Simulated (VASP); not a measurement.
# LuF3 (P-3m1) in VASP: further runs, part 2 of 2

VASP 6.6.1. The steps go on from the part before.

## (3) Single point, LDA

Contents of INCAR:

```
SYSTEM = LuF3
PREC     = Accurate       ! precision mode
ENCUT    = 520            ! plane-wave cutoff, eV
EDIFF    = 1E-7           ! SCF threshold, eV
ISMEAR   = 0              ! smearing method
SIGMA    = 0.01           ! smearing width, eV
LREAL    = .FALSE.        ! projectors in reciprocal space
LASPH    = .TRUE.         ! aspherical terms in the spheres
NELM     = 100            ! most SCF steps
ALGO     = Normal         ! electronic algorithm
ISIF     = 2              ! what is computed and relaxed
LWAVE    = .FALSE.        ! write WAVECAR
LCHARG   = .FALSE.        ! write CHGCAR
GGA      = CA             ! functional
NBANDS   = 31             ! bands
```

Contents of KPOINTS:

```
regular mesh
0
G
  4 4 3
  0 0 0
```

Contents of POSCAR:

```
LuF3
1.0
    3.7986932350      0.0000000000      0.0000000000
   -1.8993466175      3.2897648427      0.0000000000
    0.0000000000      0.0000000000      4.2126071455
Lu F
1 3
Direct
    0.0000000000      0.0000000000      0.5000000000
    0.3333333333      0.6666666667      0.6123677583
    0.6666666667      0.3333333333      0.3876322417
    0.0000000000      0.0000000000      0.0000000000
```

Potentials or basis: VASP PAW PBE potentials, release 64 (Lu, F).

Started as:

```console
cat potpaw_PBE.64/Lu/POTCAR potpaw_PBE.64/F/POTCAR > POTCAR
mpirun -np 1 vasp_std > vasp.out
```

OUTCAR:

```text
SYSTEM = LuF3
   PREC = Accurate
   ENCUT = 520
   EDIFF = 1E-7
   ISMEAR = 0
   LREAL = .FALSE.
   LASPH = .TRUE.
   NELM = 100
   ISIF = 2
   GGA = CA

 ion  position               nearest neighbor table
   1  0.000  0.000  0.500-   4 2.11   4 2.11   2 2.24   3 2.24   3 2.24   2 2.24   3 2.24   2 2.24

   2  0.333  0.667  0.612-   1 2.24   1 2.24   1 2.24
   3  0.667  0.333  0.388-   1 2.24   1 2.24   1 2.24
   4  0.000  0.000  0.000-   1 2.11   1 2.11

  LATTYP: Found a hexagonal cell.
 ALAT       =     3.7986932350
 C/A-ratio  =     1.1089621838

  Lattice vectors:

 A1 = (   3.7986932350,   0.0000000000,   0.0000000000)
 A2 = (  -1.8993466175,   3.2897648427,   0.0000000000)
 A3 = (   0.0000000000,   0.0000000000,   4.2126071455)

Analysis of symmetry for initial positions (statically):
=====================================================================
 Subroutine PRICEL returns:
 Original cell was already a primitive cell.

 Routine SETGRP: Setting up the symmetry group for a
 hexagonal supercell.

 Subroutine GETGRP returns: Found 12 space group operations
 (whereof 12 operations were pure point group operations)
 out of a pool of 24 trial point group operations.

The static configuration has the point symmetry D_3d.

Analysis of symmetry for dynamics (positions and initial velocities):
=====================================================================
 Subroutine PRICEL returns:
 Original cell was already a primitive cell.

 Routine SETGRP: Setting up the symmetry group for a
 hexagonal supercell.

 Subroutine GETGRP returns: Found 12 space group operations
 (whereof 12 operations were pure point group operations)
 out of a pool of 24 trial point group operations.

The dynamic configuration has the point symmetry D_3d.

 Subroutine INISYM returns: Found 12 space group operations
 (whereof 12 operations are pure point group operations),
 and found     1 'primitive' translations

[... 103 lines left out ...]
  volume/ion in A,a.u.               =      13.16        88.82
  Fermi-wavevector in a.u.,A,eV,Ry     =   1.565107  2.957624 33.328296  2.449561
  Thomas-Fermi vector in A             =   2.667632
   LORBIT       =      0    0 simple, 1 ext, 2 COOP (PROOUT), +10 PAW based schemes
   GGA     = CA    functional components
   LHFCALC =     F    Hartree Fock is set to
   AEXX    =    0.0000 exact exchange contribution
   IVDW    =     0    specifies the selected vdW correction
   LEPSILON=     F    determine dielectric tensor
   LRPA    =     F    only Hartree local field effects (RPA)
 non-spin polarized calculation
 Gauss-broadening in eV      SIGMA  =   0.01
  energy-cutoff  :      520.00
  volume of cell :       52.64
 maximum number of plane-waves:      1427
   NGX = 15   NGY = 15   NGZ = 15

 number of electron      45.9999978 magnetization

 Free energy of the ion-electron system (eV)
  ---------------------------------------------------
  ext. energy  EPLUGINS =         0.00000000
  ---------------------------------------------------
  free energy    TOTEN  =       -28.48076926 eV

  energy without entropy =      -28.48076926  energy(sigma->0) =      -28.48076926

 E-fermi :  -1.6356     XC(G=0): -10.9492

 val. band max:       -1.7019292653   @ k =   0.5000   0.0000   0.0000
 cond. band min:       4.7331816556   @ k =   0.0000   0.0000   0.0000
 fundamental gap:      6.4351109209
 Fermi energy:        -1.6355717535

 k-point     1 :       0.0000    0.0000    0.0000
  band No.  band energies     occupation
      1     -53.7647      2.00000
      2     -24.9530      2.00000
      3     -24.7250      2.00000
      4     -24.7250      2.00000
      5     -23.0728      2.00000
      6     -21.9369      2.00000
[... 295 lines left out ...]
     30      11.7057      0.00000
     31      12.8542      0.00000

------------------------ aborting loop because EDIFF is reached ----------------------------------------

  FORCE on cell =-STRESS in cart. coord.  units (eV):
  Direction    XX          YY          ZZ          XY          YZ          ZX
  --------------------------------------------------------------------------------------
  -------------------------------------------------------------------------------------
  Total        0.3091125      0.3091125      0.4319033      0.0000000      0.0000000      0.0000000
  in kB        9.4075630      9.4075630     13.1445914      0.0000000      0.0000000      0.0000000
  external PRESSURE =      10.6532391 kB  Pullay stress =       0.0000000 kB

 VOLUME and BASIS-vectors are now :
 -----------------------------------------------------------------------------
  energy-cutoff  :      520.00
  volume of cell :       52.64
      direct lattice vectors                 reciprocal lattice vectors
     3.798693235  0.000000000  0.000000000     0.263248422  0.151986547  0.000000000
    -1.899346618  3.289764843  0.000000000     0.000000000  0.303973095  0.000000000
     0.000000000  0.000000000  4.212607145     0.000000000  0.000000000  0.237382686

 POSITION                                       TOTAL-FORCE (eV/Angst)
 -----------------------------------------------------------------------------------
      0.00000      0.00000      2.10630        -0.000000      0.000000      0.000000
     -0.00000      2.19318      2.57966         0.000000      0.000000      0.038700
      1.89935      1.09659      1.63294        -0.000000      0.000000     -0.038700
      0.00000      0.00000      0.00000        -0.000000      0.000000      0.000000
 -----------------------------------------------------------------------------------
    total drift:                               -0.000000      0.000000      0.000000

  FREE ENERGIE OF THE ION-ELECTRON SYSTEM (eV)
  ---------------------------------------------------
  free  energy   TOTEN  =       -28.4807692590 eV

  energy  without entropy=      -28.4807692590  energy(sigma->0) =      -28.48076926
```

Run time: 20 s. Hardware: 1 thread of Intel Xeon Platinum 8259CL at 2.50GHz (Skylake/Cascade Lake), shared host; peak memory 0.15 GiB.

Results:

| Property | Result |
| --- | --- |
| Free energy | -28.4808 eV |
| Pressure | 1.1 GPa |
| Largest force | 0.039 eV/Å |
| Band gap on the k mesh | 6.44 eV, indirect (least direct gap 6.50 eV) |

Forces in eV/Å, atoms in the order of the input:
```
Lu   0.000  0.000  0.000
F    0.000  0.000  0.039
F    0.000  0.000 -0.039
F    0.000  0.000  0.000
```

Caveat: the k mesh is coarse (spacing up to 0.50 Å⁻¹), so the values aren't converged; the PAW data sets were made with another functional, which shifts forces and pressure a little; spin-orbit coupling is left out, which moves the levels of the heavy elements; an odd mesh through Γ misses points on the zone boundary, where band edges often lie.

## (4) Relaxation of cell and atoms, LDA

This run uses another cell than the first one, of 13.26 Å³/atom, 1.008 times its volume.

Contents of INCAR:

```
SYSTEM = LuF3
ALGO     = Normal         ! electronic algorithm
EDIFF    = 1E-6           ! SCF threshold, eV
EDIFFG   = -0.1           ! ionic threshold
ENCUT    = 600            ! plane-wave cutoff, eV
GGA      = CA             ! functional
IBRION   = 2              ! ionic algorithm
ISIF     = 3              ! what is computed and relaxed
ISMEAR   = 0              ! smearing method
LASPH    = .TRUE.         ! aspherical terms in the spheres
LCHARG   = .FALSE.        ! write CHGCAR
LREAL    = .FALSE.        ! projectors in reciprocal space
LWAVE    = .FALSE.        ! write WAVECAR
NELM     = 80             ! most SCF steps
NSW      = 80             ! ionic steps
PREC     = Accurate       ! precision mode
SIGMA    = 0.01           ! smearing width, eV
```

Contents of KPOINTS:

```
k-points
0
G
  4 4 3
  0 0 0
```

Contents of POSCAR:

```
LuF3
1.0
    3.8158860000      0.0000000000      0.0000000000
   -1.9079430000      3.3046542139      0.0000000000
    0.0000000000      0.0000000000      4.2071870000
Lu F
1 3
Direct
    0.0000000000      0.0000000000      0.5000000000
    0.3333333333      0.6666666667      0.6099890000
    0.6666666667      0.3333333333      0.3900110000
    0.0000000000      0.0000000000      0.0000000000
```

Started as:

```console
cat potpaw_PBE.64/Lu/POTCAR potpaw_PBE.64/F/POTCAR > POTCAR
mpirun -np 1 vasp_std > vasp.out
```

Wall time 36 s (1 thread of Intel Xeon Platinum 8259CL at 2.50GHz (Skylake/Cascade Lake), shared host); peak memory 0.17 GiB.

The run converged. Its results:

| Item | Value |
| --- | --- |
| Free energy | -28.4873 eV |
| Relaxed volume | 13.33 Å³/atom |
| Relaxed cell | a = 3.813 Å, b = 3.813 Å, c = 4.235 Å, α = 90.00°, β = 90.00°, γ = 120.00° |
| Space group after relaxing (to 0.05 Å) | P-3m1 (No. 164) |
| Energy gained by relaxing | 0.2 meV/atom |
| Ionic steps | 2 |
| Pressure after relaxing | -0.6 GPa |
| Largest force after relaxing | 0.015 eV/Å |
| Band gap on the k mesh | 6.44 eV, indirect (least direct gap 6.51 eV) |

Forces in eV/Å, atoms in the order of the input:
```
Lu   0.000  0.000  0.000
F    0.000  0.000  0.015
F    0.000  0.000 -0.015
F    0.000  0.000  0.000
```

Stress tensor (GPa, compression positive):
```
-0.42  0.00  0.00
 0.00 -0.42  0.00
 0.00  0.00 -0.91
```

The path:
```csv
step,energy change (eV),largest force (eV/Å),pressure (GPa),volume (Å³)
1,0.0000,0.0246,0.45,53.05
2,-0.0009,0.0154,-0.59,53.34
```

Final structure:
```
CELL_PARAMETERS angstrom
3.81346 0.00000 0.00000
-1.90673 3.30255 0.00000
0.00000 0.00000 4.23500
ATOMIC_POSITIONS crystal
Lu 0.00000 0.00000 0.50000
F 0.33333 0.66667 0.61027
F 0.66667 0.33333 0.38973
F 0.00000 0.00000 0.00000
```

Levels at points of the mesh, in eV from the valence-band top:
```csv
k point,band 20,band 21,band 22,band 23,band 24,band 25,band 26,band 27
"(0.00, 0.00, 0.00)",-0.64,-0.27,-0.27,-0.06,6.44,7.67,7.67,10.70
"(0.50, 0.00, 0.00)",-0.53,-0.37,-0.34,0.00,7.22,7.76,8.73,10.48
```

Caveat: the k mesh is coarse (spacing up to 0.50 Å⁻¹), so the values aren't converged; the PAW data sets were made with another functional, which shifts forces and pressure a little; spin-orbit coupling is left out, which moves the levels of the heavy elements; an odd mesh through Γ misses points on the zone boundary, where band edges often lie; the relaxation stopped at a loose force limit of 0.1 eV/Å, so its end isn't a converged minimum.

## (5) Relaxation of cell and atoms, LDA

This run uses another cell than the first one, of 13.26 Å³/atom, 1.008 times its volume.

Contents of INCAR:

```
PREC     = Accurate       # precision mode
ENCUT    = 600            # plane-wave cutoff, eV
EDIFF    = 1E-6           # SCF threshold, eV
ISMEAR   = 0              # smearing method
SIGMA    = 0.01           # smearing width, eV
LREAL    = F              # projectors in reciprocal space
LASPH    = T              # aspherical terms in the spheres
NELM     = 60             # most SCF steps
ALGO     = Normal         # electronic algorithm
ISIF     = 3              # what is computed and relaxed
LWAVE    = F              # write WAVECAR
LCHARG   = F              # write CHGCAR
GGA      = CA             # functional
IBRION   = 2              # ionic algorithm
NSW      = 80             # ionic steps
EDIFFG   = -0.1           # ionic threshold
```

Contents of KPOINTS:

```
regular mesh
0
Gamma
  4 4 3
```

POSCAR is that of step 4.

Potentials or basis: VASP PAW PBE potentials, release 64 (Lu, F).

Started as:

```console
cat potpaw_PBE.64/Lu/POTCAR potpaw_PBE.64/F/POTCAR > POTCAR
mpirun -np 1 vasp_std > vasp.out
```

OUTCAR:

```text
PREC = Accurate
   ENCUT = 600
   EDIFF = 1E-6
   ISMEAR = 0
   LREAL = F
   LASPH = T
   NELM = 60
   ISIF = 3
   GGA = CA
   IBRION = 2
   NSW = 80
   EDIFFG = -0.1

 ion  position               nearest neighbor table
   1  0.000  0.000  0.500-   4 2.10   4 2.10   2 2.25   3 2.25   2 2.25   3 2.25   3 2.25   2 2.25

   2  0.333  0.667  0.610-   1 2.25   1 2.25   1 2.25
   3  0.667  0.333  0.390-   1 2.25   1 2.25   1 2.25
   4  0.000  0.000  0.000-   1 2.10   1 2.10

  LATTYP: Found a hexagonal cell.
 ALAT       =     3.8158860000
 C/A-ratio  =     1.1025452542

  Lattice vectors:

 A1 = (   3.8158860000,   0.0000000000,   0.0000000000)
 A2 = (  -1.9079430000,   3.3046542139,   0.0000000000)
 A3 = (   0.0000000000,   0.0000000000,   4.2071870000)

Analysis of symmetry for initial positions (statically):
=====================================================================
 Subroutine PRICEL returns:
 Original cell was already a primitive cell.

 Routine SETGRP: Setting up the symmetry group for a
 hexagonal supercell.

 Subroutine GETGRP returns: Found 12 space group operations
 (whereof 12 operations were pure point group operations)
 out of a pool of 24 trial point group operations.

The static configuration has the point symmetry D_3d.

Analysis of symmetry for dynamics (positions and initial velocities):
=====================================================================
 Subroutine PRICEL returns:
 Original cell was already a primitive cell.

 Routine SETGRP: Setting up the symmetry group for a
 hexagonal supercell.

 Subroutine GETGRP returns: Found 12 space group operations
 (whereof 12 operations were pure point group operations)
[... 163 lines left out ...]
      0.00000      0.00000      2.10359         0.000000      0.000000      0.000000
     -0.00000      2.20310      2.56634        -0.000000      0.000000      0.024616
      1.90794      1.10155      1.64085         0.000000      0.000000     -0.024616
      0.00000      0.00000      0.00000        -0.000000      0.000000      0.000000
 -----------------------------------------------------------------------------------
    total drift:                                0.000000      0.000000      0.000000

  FREE ENERGIE OF THE ION-ELECTRON SYSTEM (eV)
  ---------------------------------------------------
  free  energy   TOTEN  =       -28.4864104467 eV

  energy  without entropy=      -28.4864104467  energy(sigma->0) =      -28.48641045

--------------------------------------- Ionic step        2  -------------------------------------------

 number of electron      46.0000003 magnetization

 Free energy of the ion-electron system (eV)
  ---------------------------------------------------
  ext. energy  EPLUGINS =         0.00000000
  ---------------------------------------------------
  free energy    TOTEN  =       -28.48730617 eV

  energy without entropy =      -28.48730617  energy(sigma->0) =      -28.48730617

 E-fermi :  -1.6448     XC(G=0): -10.8748

 val. band max:       -1.8442342412   @ k =   0.5000  -0.0000   0.0000
 cond. band min:       4.6002479696   @ k =   0.0000   0.0000   0.0000
 fundamental gap:      6.4444822107
 Fermi energy:        -1.6448380140

 k-point     1 :       0.0000    0.0000    0.0000
  band No.  band energies     occupation
      1     -53.8987      2.00000
      2     -25.0580      2.00000
      3     -24.8500      2.00000
      4     -24.8500      2.00000
      5     -23.1122      2.00000
      6     -21.9676      2.00000
[... 259 lines left out ...]
     26       7.5799      0.00000
     27       8.0263      0.00000

------------------------ aborting loop because EDIFF is reached ----------------------------------------

  FORCE on cell =-STRESS in cart. coord.  units (eV):
  Direction    XX          YY          ZZ          XY          YZ          ZX
  --------------------------------------------------------------------------------------
  -------------------------------------------------------------------------------------
  Total       -0.1412078     -0.1412078     -0.3041236      0.0000000      0.0000000      0.0000000
  in kB       -4.2417751     -4.2417751     -9.1356413      0.0000000      0.0000000      0.0000000
  external PRESSURE =      -5.8730639 kB  Pullay stress =       0.0000000 kB

 VOLUME and BASIS-vectors are now :
 -----------------------------------------------------------------------------
  energy-cutoff  :      600.00
  volume of cell :       53.34
      direct lattice vectors                 reciprocal lattice vectors
     3.813458244  0.000000000 -0.000000000     0.262229173  0.151398083  0.000000000
    -1.906729122  3.302551716  0.000000000     0.000000000  0.302796167  0.000000000
     0.000000000  0.000000000  4.234995717     0.000000000  0.000000000  0.236127748

 POSITION                                       TOTAL-FORCE (eV/Angst)
 -----------------------------------------------------------------------------------
      0.00000      0.00000      2.11750         0.000000      0.000000      0.000000
     -0.00000      2.20170      2.58450        -0.000000      0.000000      0.015385
      1.90673      1.10085      1.65050         0.000000     -0.000000     -0.015385
      3.81346      0.00000     -0.00000         0.000000      0.000000      0.000000
 -----------------------------------------------------------------------------------
    total drift:                                0.000000      0.000000      0.000000

  FREE ENERGIE OF THE ION-ELECTRON SYSTEM (eV)
  ---------------------------------------------------
  free  energy   TOTEN  =       -28.4873061664 eV

  energy  without entropy=      -28.4873061664  energy(sigma->0) =      -28.48730617

 reached required accuracy - stopping structural energy minimisation
```

CONTCAR:

```text
LuF3
   1.00000000000000
     3.8134582440781259    0.0000000000000000   -0.0000000000000000
    -1.9067291220390630    3.3025517155975557    0.0000000000000000
     0.0000000000000000    0.0000000000000000    4.2349957168071279
  Lu              F
     1     3
Direct
     0.0000000000000000    0.0000000000000000    0.5000000000000000
     0.3333333332999970    0.6666666667000030    0.6102712615308330
     0.6666666667000030    0.3333333332999970    0.3897287384691669
     1.0000000000000000    0.0000000000000000    0.0000000000000000

  0.00000000E+00  0.00000000E+00  0.00000000E+00
  0.00000000E+00  0.00000000E+00  0.00000000E+00
  0.00000000E+00  0.00000000E+00  0.00000000E+00
  0.00000000E+00  0.00000000E+00  0.00000000E+00
```

Run time: 35 s. Hardware: 1 thread of Intel Xeon Platinum 8259CL at 2.50GHz (Skylake/Cascade Lake), shared host; peak memory 0.16 GiB.

Results:

```yaml
Free_energy: -28.4873 eV
Relaxed_volume: 13.33 Å³/atom
Relaxed_cell: a = 3.813 Å, b = 3.813 Å, c = 4.235 Å, α = 90.00°, β = 90.00°, γ = 120.00°
Space_group_after_relaxing_to_0.05_Å: P-3m1 (No. 164)
Energy_gained_by_relaxing: 0.2 meV/atom
Ionic_steps: 2
Pressure_after_relaxing: -0.6 GPa
Largest_force_after_relaxing: 0.015 eV/Å
Band_gap_on_the_k_mesh: 6.44 eV, indirect (least direct gap 6.51 eV)
```

Forces on the atoms (eV/Å):
```
Lu   0.000  0.000  0.000
F    0.000  0.000  0.015
F    0.000  0.000 -0.015
F    0.000  0.000  0.000
```

Step by step:
| step | energy change (eV) | largest force (eV/Å) | pressure (GPa) | volume (Å³) |
| --- | --- | --- | --- | --- |
| 1 | 0.0000 | 0.0246 | 0.45 | 53.05 |
| 2 | -0.0009 | 0.0154 | -0.59 | 53.34 |

Final structure:
```
Lu F
1.0
     3.81346    0.00000    0.00000
    -1.90673    3.30255    0.00000
     0.00000    0.00000    4.23500
Lu F
1 3
Direct
  0.00000 0.00000 0.50000
  0.33333 0.66667 0.61027
  0.66667 0.33333 0.38973
  0.00000 0.00000 0.00000
```

Caveat: the k mesh is coarse (spacing up to 0.50 Å⁻¹), so the values aren't converged; the PAW data sets were made with another functional, which shifts forces and pressure a little; spin-orbit coupling is left out, which moves the levels of the heavy elements; an odd mesh through Γ misses points on the zone boundary, where band edges often lie; the relaxation stopped at a loose force limit of 0.1 eV/Å, so its end isn't a converged minimum.
